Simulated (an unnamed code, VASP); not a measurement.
# SnS2: VASP beside the unnamed code, part 2 of 3

Wanted: the spread between two codes on one cell, functional and k mesh.

VASP 6.6.1 and the unnamed code.

So far: Starting point; the unnamed code: zone-centre phonons, PBE.

### 3. VASP: zone-centre phonons, PBE

Level of this step: PBE; plane waves and PAW (Sn_d, S) (VASP).

The same cell, functional and mesh now go to VASP, with its own data sets and cutoff.

Lines of VASP's logs that name or quote its potential files are left out.

The input, INCAR:

```
SYSTEM = SnS2
PREC = Accurate
ENCUT = 450
EDIFF = 1E-08
NELM = 100
ISMEAR = 0
SIGMA = 0.03
LREAL = .FALSE.
ALGO = Normal
GGA = PE
NBANDS = 19
LORBIT = 11
LWAVE = .FALSE.
LCHARG = .FALSE.
KPAR = 4
IBRION = 8
LEPSILON = .TRUE.
LPEAD = .TRUE.
ISIF = 2
```

The input, POSCAR:

```
SnS2
1.0
    3.7000707265      0.0000000000      0.0000000000
   -1.8500353632      3.2043552450      0.0000000000
    0.0000000000      0.0000000000      6.8395478689
Sn S
1 2
Direct
    0.0000000000      0.0000000000      0.0000000000
    0.6666666667      0.3333333333      0.7838434032
    0.3333333333      0.6666666667      0.2161565968
```

The input, KPOINTS:

```
Automatic mesh
0
Gamma
10 10 6
0 0 0
```

The projector-augmented-wave data sets are Sn_d and S (PBE family, release 64).

Run with:

```console
$ mpirun -np 4 vasp_std
```

The log of the run:

```text
[banner, memory and clock lines left out]
running    4 mpi-ranks, on    1 nodes
 distrk:  each k-point on    1 cores,    4 groups
 distr:  one band on    1 cores,    1 groups

 POSCAR found type information on POSCAR SnS
 POSCAR found :  2 types and       3 ions
 LDA part: xc-table for (Slater+PW92), standard interpolation
 POSCAR, INCAR and KPOINTS ok, starting setup
 FFT: planning ... GRIDC
 FFT: planning ... GRID_SOFT
 FFT: planning ... GRID
 WAVECAR not read
 entering main loop
       N       E                     dE             d eps       ncg     rms          rms(c)
DAV:   1     0.200564822654E+03    0.20056E+03   -0.11419E+04  2767   0.139E+03
DAV:   2     0.953517635199E+01   -0.19103E+03   -0.18470E+03  3063   0.363E+02
DAV:   3    -0.129043847696E+02   -0.22440E+02   -0.22152E+02  3347   0.117E+02
DAV:   4    -0.137163708561E+02   -0.81199E+00   -0.81060E+00  3444   0.238E+01
DAV:   5    -0.137406787586E+02   -0.24308E-01   -0.24306E-01  3998   0.402E+00    0.814E+00
DAV:   6    -0.132435575223E+02    0.49712E+00   -0.10776E+00  4222   0.111E+01    0.591E+00
DAV:   7    -0.132203111451E+02    0.23246E-01   -0.29504E-01  3347   0.343E+00    0.191E+00
DAV:   8    -0.132192209063E+02    0.10902E-02   -0.28059E-02  3816   0.166E+00    0.592E-01
DAV:   9    -0.132196498109E+02   -0.42890E-03   -0.27707E-03  3257   0.419E-01    0.155E-01
DAV:  10    -0.132196559622E+02   -0.61513E-05   -0.34148E-04  3652   0.127E-01    0.680E-02
DAV:  11    -0.132197134996E+02   -0.57537E-04   -0.81286E-05  3018   0.564E-02    0.233E-02
DAV:  12    -0.132197131671E+02    0.33253E-06   -0.36597E-06  3773   0.146E-02    0.174E-02
DAV:  13    -0.132197153033E+02   -0.21362E-05   -0.41247E-06  3012   0.136E-02    0.667E-03
DAV:  14    -0.132197152644E+02    0.38938E-07   -0.19779E-07  3508   0.276E-03    0.199E-03
DAV:  15    -0.132197152537E+02    0.10708E-07   -0.38162E-08  3383   0.124E-03    0.738E-04
DAV:  16    -0.132197152529E+02    0.75033E-09   -0.13938E-08  2477   0.679E-04
   1 F= -.13219715E+02 E0= -.13219715E+02  d E =-.203527E-19
 Linear response reoptimize wavefunctions to high precision
DAV:   1    -0.132197152439E+02    0.90213E-08   -0.10689E-09  2560   0.256E-04
DAV:   2    -0.132197152439E+02   -0.25011E-10   -0.13551E-10  1875   0.972E-05
 Linear response to external field (no local field effect), progress :
  Direction:   1
       N       E                     dE             d eps       ncg     rms          rms(c)
RMM:   1    -0.621419099887E+00   -0.62142E+00    0.13425E+00  2539   0.979E+00
RMM:   2    -0.149139469962E+01   -0.86998E+00   -0.20325E-01  3214   0.230E+00
RMM:   3    -0.149989524519E+01   -0.85005E-02   -0.15388E-02  3319   0.545E-01
RMM:   4    -0.150011952882E+01   -0.22428E-03   -0.80012E-04  3345   0.147E-01
RMM:   5    -0.150014146333E+01   -0.21935E-04   -0.89705E-05  3529   0.393E-02
RMM:   6    -0.150014250946E+01   -0.10461E-05   -0.53939E-06  3405   0.110E-02
RMM:   7    -0.150014260244E+01   -0.92973E-07   -0.43305E-07  3548   0.332E-03
RMM:   8    -0.150014261075E+01   -0.83152E-08    0.43289E-08  3191   0.912E-04
 change of polarisation eV/A/(eV/A) component  1 :     3.000    -0.794     0.001
 dielectric tensor                  component  1 :     7.695    -1.772     0.002
 Linear response to external field (no local field effect), progress :
  Direction:   2
       N       E                     dE             d eps       ncg     rms          rms(c)
RMM:   1    -0.646180471550E+00   -0.64618E+00    0.12004E+00  2545   0.963E+00
RMM:   2    -0.151295396942E+01   -0.86677E+00   -0.19232E-01  3225   0.225E+00
RMM:   3    -0.152152466735E+01   -0.85707E-02   -0.14546E-02  3331   0.526E-01
RMM:   4    -0.152171408164E+01   -0.18941E-03   -0.79249E-04  3365   0.144E-01
RMM:   5    -0.152173095384E+01   -0.16872E-04   -0.74682E-05  3532   0.367E-02
RMM:   6    -0.152173187803E+01   -0.92419E-06   -0.45578E-06  3407   0.981E-03
RMM:   7    -0.152173193908E+01   -0.61055E-07   -0.50470E-07  3521   0.318E-03
RMM:   8    -0.152173195140E+01   -0.12316E-07   -0.26576E-07  3189   0.902E-04
RMM:   9    -0.152173196012E+01   -0.87192E-08   -0.87488E-07  2908   0.309E-04
RMM:  10    -0.152173194886E+01    0.11259E-07    0.16458E-08  1551   0.152E-04
RMM:  11    -0.152173196390E+01   -0.15042E-07   -0.12948E-06   981   0.116E-04
RMM:  12    -0.152173194759E+01    0.16315E-07    0.11658E-07   753   0.110E-04
RMM:  13    -0.152173196357E+01   -0.15983E-07   -0.21208E-06   717   0.109E-04
RMM:  14    -0.152173195057E+01    0.13003E-07    0.97324E-08   695   0.108E-04
 change of polarisation eV/A/(eV/A) component  2 :    -0.794     3.043    -0.152
 dielectric tensor                  component  2 :    -1.772     7.791    -0.339
 Linear response to external field (no local field effect), progress :
  Direction:   3
       N       E                     dE             d eps       ncg     rms          rms(c)
RMM:   1    -0.591754508367E+00   -0.59175E+00    0.51214E-01  2550   0.877E+00
[...]
RMM:  14    -0.150674503296E+01    0.64632E-06    0.63469E-08  9480   0.128E-04    0.101E-05
RMM:  15    -0.150674496045E+01    0.72511E-07   -0.35051E-07  7088   0.107E-04    0.289E-06
 change of polarisation eV/A/(eV/A) component  1 :     2.773    -0.481     0.017
 dielectric tensor                  component  1 :     7.188    -1.074     0.039
[...]
RMM:  15    -0.608630398466E+00    0.15623E-06    0.21038E-07  3382   0.119E-04    0.217E-05
RMM:  16    -0.608630355631E+00    0.42834E-07    0.17088E-08  2822   0.106E-04    0.646E-06
 change of polarisation eV/A/(eV/A) component  3 :    -0.029    -0.112     1.101
 dielectric tensor                  component  3 :    -0.065    -0.250     3.456
 Linear response DOF=           4
 Linear response progress:
  Degree of freedom:   1/  4
       N       E                     dE             d eps       ncg     rms          rms(c)
RMM:   1    -0.208048483951E+00   -0.20805E+00    0.90943E-01  7860   0.139E+01
RMM:   2    -0.213294861988E+00   -0.52464E-02   -0.15117E-02 11799   0.964E-01    0.100E-01
RMM:   3    -0.213057359355E+00    0.23750E-03   -0.12227E-03 12915   0.245E-01    0.566E-02
RMM:   4    -0.212606900050E+00    0.45046E-03   -0.11211E-04 12933   0.815E-02    0.204E-02
RMM:   5    -0.212467848374E+00    0.13905E-03   -0.15781E-05 13229   0.292E-02    0.664E-03
RMM:   6    -0.212462092350E+00    0.57560E-05   -0.18718E-06 13820   0.103E-02    0.191E-03
RMM:   7    -0.212467055641E+00   -0.49633E-05   -0.42553E-07 14132   0.360E-03    0.746E-04
RMM:   8    -0.212470954640E+00   -0.38990E-05    0.59751E-08 13713   0.158E-03    0.223E-04
RMM:   9    -0.212470330091E+00    0.62455E-06    0.93411E-08 14506   0.632E-04    0.557E-05
RMM:  10    -0.212470457390E+00   -0.12730E-06    0.67933E-08 13776   0.319E-04    0.148E-05
RMM:  11    -0.212470271414E+00    0.18598E-06    0.46299E-08 14848   0.172E-04    0.164E-05
RMM:  12    -0.212470145085E+00    0.12633E-06    0.33848E-08 13801   0.104E-04    0.752E-06
RMM:  13    -0.212470166540E+00   -0.21455E-07    0.19250E-08 14954   0.704E-05    0.602E-06
RMM:  14    -0.212470170804E+00   -0.42641E-08    0.11322E-08 13518   0.515E-05    0.839E-06
 first order change of Fermi-energy  -0.39245E-03
 force on displaced ion       1 direction 1 :  -5.753   0.000   0.000
 Born effective charge ion    1 direction 1 :   4.880   0.000   0.000
 Linear response progress:
  Degree of freedom:   2/  4
       N       E                     dE             d eps       ncg     rms          rms(c)
RMM:   1    -0.225897903783E+00   -0.22590E+00    0.10066E+00  3378   0.147E+01
RMM:   2    -0.229976106269E+00   -0.40782E-02   -0.16859E-02  4985   0.955E-01    0.195E-01
RMM:   3    -0.228758857473E+00    0.12172E-02   -0.13573E-03  5457   0.281E-01    0.107E-01
RMM:   4    -0.227862068832E+00    0.89679E-03   -0.27086E-04  5461   0.112E-01    0.443E-02
RMM:   5    -0.227361006847E+00    0.50106E-03   -0.10912E-04  5479   0.675E-02    0.155E-02
RMM:   6    -0.227314691343E+00    0.46316E-04   -0.14369E-05  5806   0.247E-02    0.885E-03
RMM:   7    -0.227398761568E+00   -0.84070E-04   -0.35415E-06  5219   0.117E-02    0.170E-03
RMM:   8    -0.227380571099E+00    0.18190E-04   -0.60047E-07  5368   0.478E-03    0.750E-04
RMM:   9    -0.227385878841E+00   -0.53077E-05   -0.21119E-07  5420   0.212E-03    0.206E-04
RMM:  10    -0.227386665510E+00   -0.78667E-06   -0.95783E-08  6053   0.807E-04    0.903E-05
RMM:  11    -0.227387405685E+00   -0.74017E-06    0.95250E-08  5621   0.339E-04    0.393E-05
RMM:  12    -0.227387369470E+00    0.36215E-07    0.43317E-08  5876   0.145E-04    0.145E-05
RMM:  13    -0.227387345443E+00    0.24027E-07   -0.37602E-08  6006   0.816E-05    0.895E-06
RMM:  14    -0.227387353252E+00   -0.78090E-08   -0.13580E-08  5898   0.500E-05    0.437E-06
 first order change of Fermi-energy   0.42692E-01
 force on displaced ion       1 direction 3 :  -0.000  -0.000 -17.255
 Born effective charge ion    1 direction 3 :  -0.000  -0.000   1.202
 Linear response progress:
  Degree of freedom:   3/  4
       N       E                     dE             d eps       ncg     rms          rms(c)
RMM:   1    -0.103179936038E+00   -0.10318E+00    0.18408E-02 26735   0.186E+00
RMM:   2    -0.102680050085E+00    0.49989E-03   -0.27746E-03 20280   0.352E-01    0.123E-01
RMM:   3    -0.103109720466E+00   -0.42967E-03   -0.28656E-04 22131   0.110E-01    0.570E-02
RMM:   4    -0.103553379979E+00   -0.44366E-03   -0.91401E-05 22922   0.573E-02    0.134E-02
RMM:   5    -0.103598041444E+00   -0.44661E-04   -0.75833E-06 23187   0.169E-02    0.688E-03
RMM:   6    -0.103587300216E+00    0.10741E-04   -0.49614E-07 23872   0.492E-03    0.400E-03
RMM:   7    -0.103598869228E+00   -0.11569E-04    0.24267E-07 22985   0.216E-03    0.276E-04
RMM:   8    -0.103597100185E+00    0.17690E-05    0.48296E-07 25222   0.638E-04    0.194E-04
RMM:   9    -0.103596339663E+00    0.76052E-06   -0.49145E-07 23811   0.261E-04    0.306E-05
RMM:  10    -0.103596833086E+00   -0.49342E-06   -0.59586E-07 25370   0.113E-04    0.293E-05
RMM:  11    -0.103596854779E+00   -0.21693E-07    0.54156E-07 25157   0.617E-05    0.468E-06
RMM:  12    -0.103596846107E+00    0.86711E-08    0.16161E-07 25361   0.437E-05    0.190E-06
RMM:  13    -0.103596850170E+00   -0.40625E-08    0.82090E-08 22277   0.398E-05    0.306E-07
 first order change of Fermi-energy  -0.20723E-03
 force on displaced ion       2 direction 1 :  -3.504   0.000   0.000
 Born effective charge ion    2 direction 1 :  -2.442  -0.000  -0.000
 Linear response progress:
  Degree of freedom:   4/  4
       N       E                     dE             d eps       ncg     rms          rms(c)
RMM:   1    -0.128256520223E+00   -0.12826E+00    0.55801E-03  6293   0.194E+00
RMM:   2    -0.125415240227E+00    0.28413E-02   -0.27315E-03  5035   0.315E-01    0.180E-01
RMM:   3    -0.125308682475E+00    0.10656E-03   -0.29843E-04  5261   0.101E-01    0.729E-02
RMM:   4    -0.125358637871E+00   -0.49955E-04   -0.66134E-05  5573   0.501E-02    0.329E-02
RMM:   5    -0.125413432811E+00   -0.54795E-04   -0.21166E-05  5322   0.267E-02    0.100E-02
RMM:   6    -0.125408426546E+00    0.50063E-05   -0.20664E-06  5578   0.880E-03    0.352E-03
RMM:   7    -0.125407308300E+00    0.11182E-05   -0.26207E-07  5010   0.276E-03    0.921E-04
RMM:   8    -0.125410391598E+00   -0.30833E-05   -0.10170E-07  5591   0.122E-03    0.310E-04
RMM:   9    -0.125410993262E+00   -0.60166E-06    0.12687E-07  5258   0.444E-04    0.124E-04
RMM:  10    -0.125410589961E+00    0.40330E-06    0.55679E-08  5307   0.228E-04    0.257E-05
RMM:  11    -0.125410592749E+00   -0.27881E-08   -0.77415E-08  5770   0.118E-04    0.177E-05
 first order change of Fermi-energy   0.62451E+00
 force on displaced ion       2 direction 3 :  -0.000   0.000  -9.457
 Born effective charge ion    2 direction 3 :   0.000  -0.000  -0.602
 Born effective charges drift removed
 Linear response finished
```

(Continued in part 3 of 3.)

[Lines on the potential files, build, host, timing and source positions are cut from VASP's logs without a mark.]

[Logs are printed without paths, hosts, clocks, repeated set-up lines and the standing remarks that a program may print on its own settings, such as how far it seeks lower states.]

[Hosts, paths, dates, database ids (printed as entryN), source tags and the programs' standing remarks are cut or masked in the printed files.]
